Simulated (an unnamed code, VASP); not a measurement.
**Al3Pd: VASP beside the unnamed code**

The input INCAR:

```
PREC = Accurate ; ENCUT = 520
EDIFF = 1E-7 ; ISMEAR = -1
SIGMA = 0.05 ; LREAL = False
LASPH = True ; NELM = 80
ALGO = Normal ; ISIF = 2
LWAVE = False ; LCHARG = False
GGA = PE ; NBANDS = 18
```

Contents of KPOINTS:

```
Automatic mesh
0
Gamma
  7 7 7
```

The input POSCAR:

```
Al3Pd
1.0
    3.9469100000      0.0000000000      0.0000000000
    0.0000000000      3.9469100000      0.0000000000
    0.0000000000      0.0000000000      3.9469100000
Pd Al
1 3
Direct
   -0.0007550000      0.0004670000      0.0021640000
    0.4863710000      0.4926000000      0.0202370000
    0.4896700000      0.0045960000      0.4987390000
   -0.0025780000      0.5034160000      0.5031430000
```

input.yaml

```yaml
crystal:
  lattice:
    - [3.94691, 0.0, 0.0]
    - [0.0, 3.94691, 0.0]
    - [0.0, 0.0, 3.94691]
  atoms:
    - { symbol: Pd, position: [-0.000755, 0.000467, 0.002164] }
    - { symbol: Al, position: [0.486371, 0.4926, 0.020237] }
    - { symbol: Al, position: [0.48967, 0.004596, 0.498739] }
    - { symbol: Al, position: [-0.002578, 0.503416, 0.503143] }
hamiltonian:
  xc: pbe
  pseudopotentials: { kind: paw }
kpoints:
  mp_grid: { grid: [7, 7, 7] }
scf:
  occupations: { method: fermi_dirac, width: 0.05 }
output:
  forces: true
  stress: true
  eigenvalues: true
```

Change from the starting cell: atoms moved at random, drawn with an rms of 0.05 Å.

Alike in both runs: task single point; functional PBE; k mesh 7 × 7 × 7; occupations fermi-dirac, width 0.05 eV; no spin polarisation.

|  | VASP | unnamed code |
| --- | --- | --- |
| version | VASP 6.6.1 | unnamed code |
| potentials or method | VASP PAW PBE potentials, release 64 (Pd, Al) | unnamed-code PAW |
| plane-wave cutoff (eV) | 520 | 420 |
| valence electrons in the cell | 19 | 27 |

```csv
,VASP,unnamed code,unnamed code less VASP
gap on the k mesh at the Fermi level (eV),none,none,-
pressure (GPa),1.6,1.6,+0.03
largest component of the traceless stress (GPa),0.19,0.19,0.000
rms of the force components (eV/Å),0.223,0.223,-0.0002
```

Atom by atom the forces differ by 0.000 eV/Å (rms over components). A gap of «none» marks a metal or a gap that the smearing closes. The two sets of potentials don't hold the same shells in valence.

Cost of the runs:

|  | VASP | unnamed code |
| --- | --- | --- |
| wall time | not given | 14 s |
| run on | 1 core | 2 threads |
| processor | Intel Xeon Platinum 8559C (Emerald Rapids) | Intel Xeon at 2.5 GHz (Skylake/Cascade Lake) |
| launch command | `mpirun -np 1 vasp_std > vasp.out` | `dft run input.yaml --threads 2 --pin off --max-ram 5120MiB --backend cpu --events-out ev --progress --plain --runs-dir out` |

Each run was timed once on a shared host, so it is rough. A run may also have computed things that aren't shown. The unnamed code was a development build.
